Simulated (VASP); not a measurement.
## SnF2: NMR shieldings

What are the shielding tensors of SnF2? The cell has space group P2_12_12_1. The start is a cell from a database of measured crystal structures.

Program: VASP 6.6.1. Level of theory: LDA; plane waves and PAW (Sn_d, F), in the first sound run; inputs show where later runs differ. Results are calculated unless marked as measured.

### 1. Starting point

It takes space group P2_12_12_1 (No. 19, orthorhombic). Conventional cell: a = 4.989 Å, b = 5.139 Å, c = 8.478 Å, α = 90.00°, β = 90.00°, γ = 90.00°. Nearest to Sn lie 4 F at 1.89 to 2.41 Å. F has 2 Sn at 2.40 to 2.41 Å nearest. Nearest to F lie 2 Sn at 1.89 to 2.26 Å. Farther neighbours and most contacts between anions are not listed.

### 2. Ground state

Linear response needs an insulator, so the gap is checked first.

Contents of INCAR:

```
SYSTEM = SnF2
PREC = Accurate
ENCUT = 520
EDIFF = 1E-07
NELM = 100
ISMEAR = 0
SIGMA = 0.01
LREAL = .FALSE.
ALGO = Normal
GGA = CA
NBANDS = 69
LORBIT = 11
LWAVE = .FALSE.
LCHARG = .FALSE.
KPAR = 4
```

Contents of POSCAR:

```
SnF2
1.0
    4.9889000000      0.0000000000      0.0000000000
    0.0000000000      5.1392000000      0.0000000000
    0.0000000000      0.0000000000      8.4777000000
Sn F
4 8
Direct
    0.7260000000      0.5230000000      0.3700000000
    0.7740000000      0.4770000000      0.8700000000
    0.2260000000      0.9770000000      0.6300000000
    0.2740000000      0.0230000000      0.1300000000
    0.6220000000      0.7020000000      0.1150000000
    0.8780000000      0.2980000000      0.6150000000
    0.1220000000      0.7980000000      0.8850000000
    0.3780000000      0.2020000000      0.3850000000
    0.4590000000      0.6630000000      0.5040000000
    0.0410000000      0.3370000000      0.0040000000
    0.9590000000      0.8370000000      0.4960000000
    0.5410000000      0.1630000000      0.9960000000
```

Contents of KPOINTS:

```
Automatic mesh
0
Gamma
4 4 3
0 0 0
```

Potentials, in the order of the species: Sn_d and F (PBE family, release 64).

Started as:

```
$ mpirun -np 4 vasp_std
```

The log of the run:

```text
[banner, memory and clock lines left out]
running    4 mpi-ranks, on    1 nodes
 distrk:  each k-point on    1 cores,    4 groups
 distr:  one band on    1 cores,    1 groups

 POSCAR found type information on POSCAR SnF
 POSCAR found :  2 types and      12 ions
|                                                                             |
|               ----> ADVICE to this user running VASP <----                  |
|                                                                             |
|     You enforced a specific xc type in the INCAR file but a different       |
|     [... a line on the potential file left out ...]
|     I HOPE YOU KNOW WHAT YOU ARE DOING!                                     |
|                                                                             |

 LDA part: xc-table for (Slater(with rela. corr.)+CA(PZ))
 , standard interpolation
 POSCAR, INCAR and KPOINTS ok, starting setup
 FFT: planning ... GRIDC
 FFT: planning ... GRID_SOFT
 FFT: planning ... GRID
 WAVECAR not read
 entering main loop
       N       E                     dE             d eps       ncg     rms          rms(c)
DAV:   1     0.174979847122E+04    0.17498E+04   -0.52477E+04  2838   0.226E+03
DAV:   2     0.308781732974E+03   -0.14410E+04   -0.13667E+04  2716   0.716E+02
DAV:   3    -0.359059938822E+02   -0.34469E+03   -0.33026E+03  2721   0.275E+02
DAV:   4    -0.664215602691E+02   -0.30516E+02   -0.30043E+02  2872   0.886E+01
DAV:   5    -0.674091072201E+02   -0.98755E+00   -0.98354E+00  2716   0.173E+01    0.138E+01
DAV:   6    -0.619387613022E+02    0.54703E+01   -0.19249E+01  3542   0.280E+01    0.595E+00
DAV:   7    -0.618310455889E+02    0.10772E+00   -0.17292E+00  2624   0.565E+00    0.317E+00
DAV:   8    -0.617138216794E+02    0.11722E+00   -0.26116E-01  3209   0.283E+00    0.767E-01
DAV:   9    -0.617054055326E+02    0.84161E-02   -0.30713E-02  3676   0.143E+00    0.239E-01
DAV:  10    -0.617061427195E+02   -0.73719E-03   -0.74071E-03  2901   0.576E-01    0.114E-01
DAV:  11    -0.617063663098E+02   -0.22359E-03   -0.77345E-04  2834   0.132E-01    0.478E-02
DAV:  12    -0.617063633489E+02    0.29608E-05   -0.20307E-04  3316   0.117E-01    0.297E-02
DAV:  13    -0.617063658070E+02   -0.24581E-05   -0.47826E-05  2791   0.355E-02    0.199E-02
DAV:  14    -0.617063621671E+02    0.36398E-05   -0.28152E-05  3164   0.365E-02    0.385E-03
DAV:  15    -0.617063623458E+02   -0.17862E-06   -0.39511E-06  2839   0.136E-02    0.233E-03
DAV:  16    -0.617063623528E+02   -0.70377E-08   -0.69103E-07  2439   0.557E-03
   1 F= -.61706362E+02 E0= -.61706362E+02  d E =-.386138E-22
```

Elapsed: 47 s, on 4 MPI ranks of AMD EPYC 9R45, shared host; peak memory 1.4 GiB.

Lines that name or quote the potential files are left out of all logs, and their timing lines are given in words.

From OUTCAR (step 2):

```text
ion  position               nearest neighbor table
   1  0.726  0.523  0.370-   9 1.89  11 2.26   8 2.40   5 2.41   6 2.50
   2  0.774  0.477  0.870-  10 1.89  12 2.26   7 2.40   6 2.41   5 2.50
   3  0.226  0.977  0.630-  11 1.89   9 2.26   6 2.40   7 2.41   8 2.50
   4  0.274  0.023  0.130-  12 1.89  10 2.26   5 2.40   8 2.41   7 2.50
   5  0.622  0.702  0.115-   4 2.40   1 2.41   2 2.50
   6  0.878  0.298  0.615-   3 2.40   2 2.41   1 2.50
   7  0.122  0.798  0.885-   2 2.40   3 2.41   4 2.50
   8  0.378  0.202  0.385-   1 2.40   4 2.41   3 2.50
   9  0.459  0.663  0.504-   1 1.89   3 2.26
  10  0.041  0.337  0.004-   2 1.89   4 2.26
  11  0.959  0.837  0.496-   3 1.89   1 2.26
  12  0.541  0.163  0.996-   4 1.89   2 2.26

  LATTYP: Found a simple orthorhombic cell.
 ALAT       =     4.9889000000
 B/A-ratio  =     1.0301268817
 C/A-ratio  =     1.6993124737

 Subroutine GETGRP returns: Found  4 space group operations
 (whereof  1 operations were pure point group operations)

The static configuration has the point symmetry C_1 .
 The point group associated with its full space group is D_2 .

 Found     18 irreducible k-points:

   k-points           NKPTS =     18   k-points in BZ     NKDIM =     18   number of bands    NBANDS=     69

   dimension x,y,z NGX =    40 NGY =   40 NGZ =   64
   dimension x,y,z NGXF=    80 NGYF=   80 NGZF=  128

   ENCUT  =  520.0 eV  38.22 Ry    6.18 a.u.   9.28  9.56 15.76*2*pi/ulx,y,z

   NELECT =     112.0000    total number of electrons

 k-points in reciprocal lattice and weights: Automatic mesh
   0.00000000  0.00000000  0.00000000       0.021
   0.25000000  0.00000000  0.00000000       0.042
   0.50000000  0.00000000  0.00000000       0.021
   0.00000000  0.25000000  0.00000000       0.042
   0.25000000  0.25000000  0.00000000       0.083
   0.50000000  0.25000000  0.00000000       0.042
   0.00000000  0.50000000  0.00000000       0.021
   0.25000000  0.50000000  0.00000000       0.042
   0.50000000  0.50000000  0.00000000       0.021
[...]
0.25000000  0.50000000  0.33333333       0.083
   0.50000000  0.50000000  0.33333333       0.042

 average (electrostatic) potential at core
       1-103.1394       2-103.1394       3-103.1394       4-103.1394       5 -75.7312
       6 -75.7312       7 -75.7312       8 -75.7312       9 -77.0692      10 -77.0692
      11 -77.0692      12 -77.0692

 E-fermi :   2.2883

 k-point     1 :       0.0000    0.0000    0.0000
  band No.  band energies     occupation
    ...
     52      -0.7809      2.00000
     53      -0.6871      2.00000
     54       1.5100      2.00000
     55       1.8311      2.00000
     56       2.2231      2.00000
     57       5.4404      0.00000
     58       5.9141      0.00000
     59       6.7493      0.00000
     60       6.9944      0.00000
     61       7.5198      0.00000
    ...

 k-point     2 :       0.2500    0.0000    0.0000
  band No.  band energies     occupation
    ...
     52      -0.7381      2.00000
     53      -0.2667      2.00000
     54       1.7066      2.00000
     55       1.7979      2.00000
     56       1.9082      2.00000
     57       5.7068      0.00000
     58       5.8217      0.00000
     59       6.0818      0.00000
     60       6.7369      0.00000
     61       7.6570      0.00000
    ...

 k-point     3 :       0.5000    0.0000    0.0000
  band No.  band energies     occupation
    ...
     52      -0.7891      2.00000
     53       0.8326      2.00000
     54       0.8326      2.00000
     55       1.9425      2.00000
     56       1.9425      2.00000
     57       5.5934      0.00000
     58       5.5934      0.00000
     59       6.4555      0.00000
     60       6.4555      0.00000
     61       7.2736      0.00000
    ...

  Total        8.3535171      3.0850582      2.0381361      0.0000000      0.0000000      0.0000000
  in kB       61.5745983     22.7402684     15.0233025      0.0000000      0.0000000      0.0000000
  external PRESSURE =      33.1127231 kB  Pullay stress =       0.0000000 kB

  energy-cutoff  :      520.00
  volume of cell :      217.36
      direct lattice vectors                 reciprocal lattice vectors
     4.988900000  0.000000000  0.000000000     0.200444988  0.000000000  0.000000000
     0.000000000  5.139200000  0.000000000     0.000000000  0.194582814  0.000000000
     0.000000000  0.000000000  8.477700000     0.000000000  0.000000000  0.117956521

 POSITION                                       TOTAL-FORCE (eV/Angst)
 -----------------------------------------------------------------------------------
      3.62194      2.68780      3.13675         2.015893     -2.109883     -1.357385
      3.86141      2.45140      7.37560        -2.015893      2.109883     -1.357385
      1.12749      5.02100      5.34095         2.015893      2.109883      1.357385
      1.36696      0.11820      1.10210        -2.015893     -2.109883      1.357385
      3.10310      3.60772      0.97494        -0.297043      0.020787      0.180176
      4.38025      1.53148      5.21379         0.297043     -0.020787      0.180176
      0.60865      4.10108      7.50276        -0.297043     -0.020787     -0.180176
      1.88580      1.03812      3.26391         0.297043      0.020787     -0.180176
      2.28991      3.40729      4.27276        -1.865258      1.060369      1.457034
      0.20454      1.73191      0.03391         1.865258     -1.060369      1.457034
      4.78436      4.30151      4.20494        -1.865258     -1.060369     -1.457034
      2.69899      0.83769      8.44379         1.865258      1.060369     -1.457034
 -----------------------------------------------------------------------------------
    total drift:                                0.000000      0.000001      0.000000

  FREE ENERGIE OF THE ION-ELECTRON SYSTEM (eV)
  ---------------------------------------------------
  free  energy   TOTEN  =       -61.7063623528 eV

  energy  without entropy=      -61.7063623528  energy(sigma->0) =      -61.70636235

 total charge
# of ion       s       p       d       tot
------------------------------------------
    1        1.382   0.621  10.097  12.100
    2        1.382   0.621  10.097  12.100
    3        1.382   0.621  10.097  12.100
    4        1.382   0.621  10.097  12.100
    5        1.737   4.287   0.000   6.024
    6        1.737   4.287   0.000   6.024
    7        1.737   4.287   0.000   6.024
    8        1.737   4.287   0.000   6.024
    9        1.740   4.363   0.000   6.104
   10        1.740   4.363   0.000   6.104
   11        1.740   4.363   0.000   6.104
   12        1.740   4.363   0.000   6.104
--------------------------------------------------
tot         19.438  37.085  40.388  96.911

[... 3 further parts left out ...]
```

The gap is read on the k-mesh alone, so it is an upper bound where the band edges lie off the mesh. The PAW data sets were made with PBE, though LDA sets exist; this is a small mismatch.

A gap read on the k-mesh alone can miss the band edges.

Numbers from this step:

```
free energy (TOTEN)            : -61.7064 eV
Fermi energy                   : 2.288 eV
pressure                       : 3.311 GPa
gap on the k-mesh              : 2.786 eV
least direct gap on the k-mesh : 3.217 eV
```

The cell has a gap of 2.79 eV on this mesh and a pressure of +3.3 GPa, which holds the misfit of the given cell and coordinates with this functional, and any error of cutoff, mesh and data sets. Spin-orbit coupling is left out, which can shift or reorder these edges. Forces of up to 3.2 eV/Å remain in these settings, which points to faulty coordinates in the entry.

(Continued in part 2 of 3.)

[Lines on the potential files, build, host, timing and source positions are cut from VASP's logs without a mark.]

[Logs are printed without paths, hosts, clocks, repeated set-up lines and the standing remarks that a program may print on its own settings, such as how far it seeks lower states.]

[Hosts, paths, dates, database ids (printed as entryN), source tags and the programs' standing remarks are cut or masked in the printed files.]
